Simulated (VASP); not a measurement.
# HgPt (P4/mmm) in VASP: single point with r2SCAN

Aim: the single point of HgPt with r2SCAN.

Everything below comes from runs of VASP 6.6.1. Logs are shortened: lines on timing, memory, paths and dates and some standing lists are left out, and cuts for length are marked.

### Step 1. The cell of the first run

The structure is tetragonal, space group P4/mmm (No. 123). The conventional cell has a = 2.971 Å, b = 2.971 Å, c = 3.825 Å, α = 90.00°, β = 90.00°, γ = 90.00°. Hg (site symmetry 4/mmm) has 8 Pt at 2.84 Å and 6 Hg at 2.97 to 3.83 Å within 3.9 Å. Pt (site symmetry 4/mmm) has 8 Hg at 2.84 Å and 6 Pt at 2.97 to 3.83 Å within 3.9 Å.

### Step 2. Single point, r2SCAN

POSCAR reads:

```
HgPt
1.0
    2.9710000000      0.0000000000      0.0000000000
    0.0000000000      2.9710000000      0.0000000000
    0.0000000000      0.0000000000      3.8250000000
Hg Pt
1 1
Direct
    0.0000000000      0.0000000000      0.0000000000
    0.5000000000      0.5000000000      0.5000000000
```

INCAR.step1 reads:

```
SYSTEM = HgPt
PREC = Accurate
ENCUT = 520
ISMEAR = 0
SIGMA = 0.1
LREAL = .FALSE.
LASPH = .TRUE.
NELM = 80
NBANDS = 18
GGA = PE
ALGO = Normal
EDIFF = 1E-4
LWAVE = .TRUE.
LCHARG = .FALSE.
```

INCAR.step2 reads:

```
SYSTEM = HgPt
PREC = Accurate
ENCUT = 520
EDIFF = 1E-6
ISMEAR = 0
SIGMA = 0.1
LREAL = .FALSE.
LASPH = .TRUE.
NELM = 80
ALGO = Normal
ISIF = 2
LWAVE = .FALSE.
LCHARG = .FALSE.
METAGGA = R2SCAN
LMIXTAU = .TRUE.
NBANDS = 18
ISTART = 1
```

KPOINTS reads:

```
Automatic mesh
0
G
  8 8 6
  0 0 0
```

Potentials or basis: VASP PAW PBE potentials, release 64 (Hg, Pt).

Run with:

```sh
$ cat potpaw_PBE.64/Hg/POTCAR potpaw_PBE.64/Pt/POTCAR > POTCAR
$ cp INCAR.step1 INCAR
$ mpirun -np 1 vasp_std > vasp.out
$ cp INCAR.step2 INCAR
$ mpirun -np 1 vasp_std > vasp.out
```

OUTCAR:

```text
SYSTEM = HgPt
   PREC = Accurate
   ENCUT = 520
   EDIFF = 1E-6
   ISMEAR = 0
   LREAL = .FALSE.
   LASPH = .TRUE.
   NELM = 80
   ISIF = 2
   METAGGA = R2SCAN
   ISTART = 1

 ion  position               nearest neighbor table
   1  0.000  0.000  0.000-   2 2.84   2 2.84   2 2.84   2 2.84   2 2.84   2 2.84   2 2.84   2 2.84

   2  0.500  0.500  0.500-   1 2.84   1 2.84   1 2.84   1 2.84   1 2.84   1 2.84   1 2.84   1 2.84

  LATTYP: Found a simple tetragonal cell.
 ALAT       =     2.9710000000
 C/A-ratio  =     1.2874453046

  Lattice vectors:

 A1 = (   2.9710000000,   0.0000000000,   0.0000000000)
 A2 = (   0.0000000000,   2.9710000000,   0.0000000000)
 A3 = (   0.0000000000,   0.0000000000,   3.8250000000)

Analysis of symmetry for initial positions (statically):
=====================================================================
 Subroutine PRICEL returns:
 Original cell was already a primitive cell.

 Routine SETGRP: Setting up the symmetry group for a
 simple tetragonal supercell.

 Subroutine GETGRP returns: Found 16 space group operations
 (whereof 16 operations were pure point group operations)
 out of a pool of 16 trial point group operations.

The static configuration has the point symmetry D_4h.

Analysis of symmetry for dynamics (positions and initial velocities):
=====================================================================
 Subroutine PRICEL returns:
 Original cell was already a primitive cell.

 Routine SETGRP: Setting up the symmetry group for a
 simple tetragonal supercell.

 Subroutine GETGRP returns: Found 16 space group operations
 (whereof 16 operations were pure point group operations)
 out of a pool of 16 trial point group operations.

The dynamic configuration has the point symmetry D_4h.

 Subroutine INISYM returns: Found 16 space group operations
 (whereof 16 operations are pure point group operations),
 and found     1 'primitive' translations

----------------------------------------------------------------------------------------

                                     Primitive cell

  volume of cell :      33.7627

  direct lattice vectors                    reciprocal lattice vectors
     2.971000000  0.000000000  0.000000000     0.336587008  0.000000000  0.000000000
     0.000000000  2.971000000  0.000000000     0.000000000  0.336587008  0.000000000
     0.000000000  0.000000000  3.825000000     0.000000000  0.000000000  0.261437908

  length of vectors
     2.971000000  2.971000000  3.825000000     0.336587008  0.336587008  0.261437908

  position of ions in fractional coordinates (direct lattice)
     0.000000000  0.000000000  0.000000000
     0.500000000  0.500000000  0.500000000

  ion indices of the primitive-cell ions
   primitive index   ion index
                 1           1
                 2           2

----------------------------------------------------------------------------------------

 KPOINTS: Automatic mesh

Automatic generation of k-mesh.
 Grid dimensions read from file:
 generate k-points for:    8    8    6

 Generating k-lattice:

  Cartesian coordinates                     Fractional coordinates (reciprocal lattice)
     0.042073376  0.000000000  0.000000000     0.125000000  0.000000000  0.000000000
     0.000000000  0.042073376  0.000000000     0.000000000  0.125000000  0.000000000
     0.000000000  0.000000000  0.043572985     0.000000000  0.000000000  0.166666667

  Length of vectors
     0.042073376  0.042073376  0.043572985

  Shift w.r.t. Gamma in fractional coordinates (k-lattice)
     0.000000000  0.000000000  0.000000000

 Subroutine IBZKPT returns following result:
 ===========================================

 Found     60 irreducible k-points:

 Following reciprocal coordinates:
            Coordinates               Weight
  0.000000  0.000000  0.000000      1.000000
  0.125000  0.000000  0.000000      4.000000
  0.250000  0.000000  0.000000      4.000000
  0.375000  0.000000  0.000000      4.000000
  0.500000  0.000000  0.000000      2.000000
  0.125000  0.125000  0.000000      4.000000
[... 16 lines left out ...]
  0.375000  0.125000  0.166667     16.000000
  0.500000  0.125000  0.166667      8.000000
 [... further k-points ...]
   k-points           NKPTS =     60   k-points in BZ     NKDIM =     60   number of bands    NBANDS=     18
   number of dos      NEDOS =    301   number of ions     NIONS =      2
   total plane-waves  NPLWV =  16128
   dimension x,y,z NGX =    24 NGY =   24 NGZ =   28
   dimension x,y,z NGXF=    48 NGYF=   48 NGZF=   56
   ions per type =               1   1
   NGX,Y,Z   is equivalent  to a cutoff of  13.43, 13.43, 12.17 a.u.
   NGXF,Y,Z  is equivalent  to a cutoff of  26.86, 26.86, 24.34 a.u.
 SYSTEM =  HgPt
   PREC   = accura    normal or accurate (medium, high low for compatibility)
   ISTART =      1    job   : 0-new  1-cont  2-samecut
   ICHARG =      0    charge: 1-file 2-atom 10-const
   ISPIN  =      1    spin polarized calculation?
   LNONCOLLINEAR =      F non collinear calculations
   LSORBIT =      F    spin-orbit coupling
   LASPH  =      T    aspherical Exc in radial PAW
   ENCUT  =  520.0 eV  38.22 Ry    6.18 a.u.   5.52  5.52  7.11*2*pi/ulx,y,z
   NELM   =     80;   NELMIN=  2; NELMDL=  0     # of ELM steps
   EDIFF  = 0.1E-05   stopping-criterion for ELM
   LREAL  =      F    real-space projection
   EDIFFG = 0.1E-04   stopping-criterion for IOM
   NSW    =      0    number of steps for IOM
   IBRION =     -1    ionic relax: 0-MD 1-quasi-New 2-CG
   NFREE  =      0    steps in history (QN), initial steepest desc. (CG)
   ISIF   =      2    stress and relaxation
   ISYM   =      2    0-nonsym 1-usesym 2-fastsym
   POTIM  = 0.5000    time-step for ionic-motion
   TEBEG  =    0.0;   TEEND  =   0.0 temperature during run
   PSTRESS=    0.0 pullay stress
   NELECT =      22.0000    total number of electrons
   NUPDOWN=      -1.0000    fix difference up-down
   EMIN   =  10.00;   EMAX   =-10.00  energy-range for DOS
   EFERMI =   0.00;   METHOD = LEGACY
   ISMEAR =     0;   SIGMA  =   0.10  broadening in eV -4-tet -1-fermi 0-gaus
   EFERMI_NEDOS =   21; number of points for ismear=-14 and -15
   IALGO  =     38    algorithm
   IMIX   =      4    mixing-type and parameters
     AMIX     =   0.40;   BMIX     =  1.00
     AMIX_MAG =   1.60;   BMIX_MAG =  1.00
  volume/ion in A,a.u.               =      16.88       113.92
  Fermi-wavevector in a.u.,A,eV,Ry     =   1.419287  2.682063 27.407233  2.014375
  Thomas-Fermi vector in A             =   2.540323
   LORBIT       =      0    0 simple, 1 ext, 2 COOP (PROOUT), +10 PAW based schemes
   METAGGA = R2SCAN    functional components
   LHFCALC =     F    Hartree Fock is set to
   AEXX    =    0.0000 exact exchange contribution
   IVDW    =     0    specifies the selected vdW correction
   LEPSILON=     F    determine dielectric tensor
   LRPA    =     F    only Hartree local field effects (RPA)
 non-spin polarized calculation
 Gauss-broadening in eV      SIGMA  =   0.10
  energy-cutoff  :      520.00
  volume of cell :       33.76
 maximum number of plane-waves:       942
 NGX is ok and might be reduce to    24
   NGX = 11   NGY = 11   NGZ = 15

 number of electron      21.9999995 magnetization

 Free energy of the ion-electron system (eV)
  ---------------------------------------------------
  ext. energy  EPLUGINS =         0.00000000
  ---------------------------------------------------
  free energy    TOTEN  =      -100.77547111 eV

  energy without entropy =     -100.77299898  energy(sigma->0) =     -100.77423505

 E-fermi :   7.3684     XC(G=0): -13.7610

 val. band max:        7.3404569451   @ k =   0.2500   0.0000   0.3333
 cond. band min:       7.4065939241   @ k =   0.2500   0.2500   0.5000
 fundamental gap:      0.0661369790
 Fermi energy:         7.3684298281

 k-point     1 :       0.0000    0.0000    0.0000
  band No.  band energies     occupation
      1      -3.5961      2.00000
      2      -1.8826      2.00000
      3      -1.6449      2.00000
      4      -0.1223      2.00000
      5      -0.1223      2.00000
      6       0.5074      2.00000
[... 10 lines left out ...]
     17      23.9713      0.00000
     18      25.9456      0.00000

 k-point     2 :       0.1250    0.0000    0.0000
  band No.  band energies     occupation
      1      -3.2418      2.00000
      2      -1.7357      2.00000
      3      -1.4730      2.00000
      4      -0.2409      2.00000
      5      -0.0645      2.00000
      6       0.4007      2.00000
[... 10 lines left out ...]
     17      24.3131      0.00000
     18      25.2331      0.00000

 k-point     3 :       0.2500    0.0000    0.0000
  band No.  band energies     occupation
      1      -2.3319      2.00000
      2      -1.3873      2.00000
      3      -0.9061      2.00000
      4      -0.5161      2.00000
      5       0.0812      2.00000
      6       0.1523      2.00000
[... 10 lines left out ...]
     17      23.3727      0.00000
     18      24.7272      0.00000

 k-point     4 :       0.3750    0.0000    0.0000
  band No.  band energies     occupation
      1      -1.6132      2.00000
      2      -0.7826      2.00000
      3      -0.7769      2.00000
      4      -0.0844      2.00000
      5       0.1515      2.00000
      6       0.2374      2.00000
[... 375 lines left out ...]
      4      -0.4763      2.00000
      5      -0.1678      2.00000
      6       0.0866      2.00000
[... 10 lines left out ...]
     17      23.7912      0.00000
     18      25.3950      0.00000

 k-point    23 :       0.3750    0.1250    0.1667
  band No.  band energies     occupation
      1      -1.4251      2.00000
      2      -1.1177      2.00000
      3      -0.5139      2.00000
      4      -0.4698      2.00000
      5      -0.1334      2.00000
      6       0.9508      2.00000
[... 10 lines left out ...]
     17      22.9277      0.00000
     18      23.8747      0.00000

 k-point    24 :       0.5000    0.1250    0.1667
  band No.  band energies     occupation
      1      -1.3115      2.00000
      2      -1.1901      2.00000
      3      -0.5730      2.00000
      4      -0.4503      2.00000
      5      -0.0629      2.00000
      6       2.3510      2.00000
[... 10 lines left out ...]
     17      21.2800      0.00000
     18      22.5175      0.00000

 [... further k-points ...]

------------------------ aborting loop because EDIFF is reached ----------------------------------------

  FORCE on cell =-STRESS in cart. coord.  units (eV):
  Direction    XX          YY          ZZ          XY          YZ          ZX
  --------------------------------------------------------------------------------------
  -------------------------------------------------------------------------------------
  Total        1.8937712      1.8937712      2.2253893      0.0000000     -0.0000000      0.0000000
  in kB       89.8672265     89.8672265    105.6038714      0.0000000     -0.0000000      0.0000000
  external PRESSURE =      95.1127748 kB  Pullay stress =       0.0000000 kB

 VOLUME and BASIS-vectors are now :
 -----------------------------------------------------------------------------
  energy-cutoff  :      520.00
  volume of cell :       33.76
      direct lattice vectors                 reciprocal lattice vectors
     2.971000000  0.000000000  0.000000000     0.336587008  0.000000000  0.000000000
     0.000000000  2.971000000  0.000000000     0.000000000  0.336587008  0.000000000
     0.000000000  0.000000000  3.825000000     0.000000000  0.000000000  0.261437908

 POSITION                                       TOTAL-FORCE (eV/Angst)
 -----------------------------------------------------------------------------------
      0.00000      0.00000      0.00000         0.000000      0.000000      0.000000
      1.48550      1.48550      1.91250         0.000000      0.000000      0.000000
 -----------------------------------------------------------------------------------
    total drift:                                0.000000      0.000000     -0.000000

  FREE ENERGIE OF THE ION-ELECTRON SYSTEM (eV)
  ---------------------------------------------------
  free  energy   TOTEN  =      -100.7754711140 eV

  energy  without entropy=     -100.7729989803  energy(sigma->0) =     -100.77423505
```

Run time: 1.9 min. Hardware: 1 thread of AMD EPYC 7R43 (Zen 3), shared host; peak memory 0.14 GiB.

Results:

```yaml
Free_energy: -100.7755 eV
Pressure: 9.5 GPa
Band_gap_on_the_k_mesh: zero (bands 11 and 12 overlap by 3.86 eV)
```

Caveat: the cell stands under pressure; the PAW data sets were made with another functional, which shifts forces and pressure a little; spin-orbit coupling is left out, which moves the levels of the heavy elements.
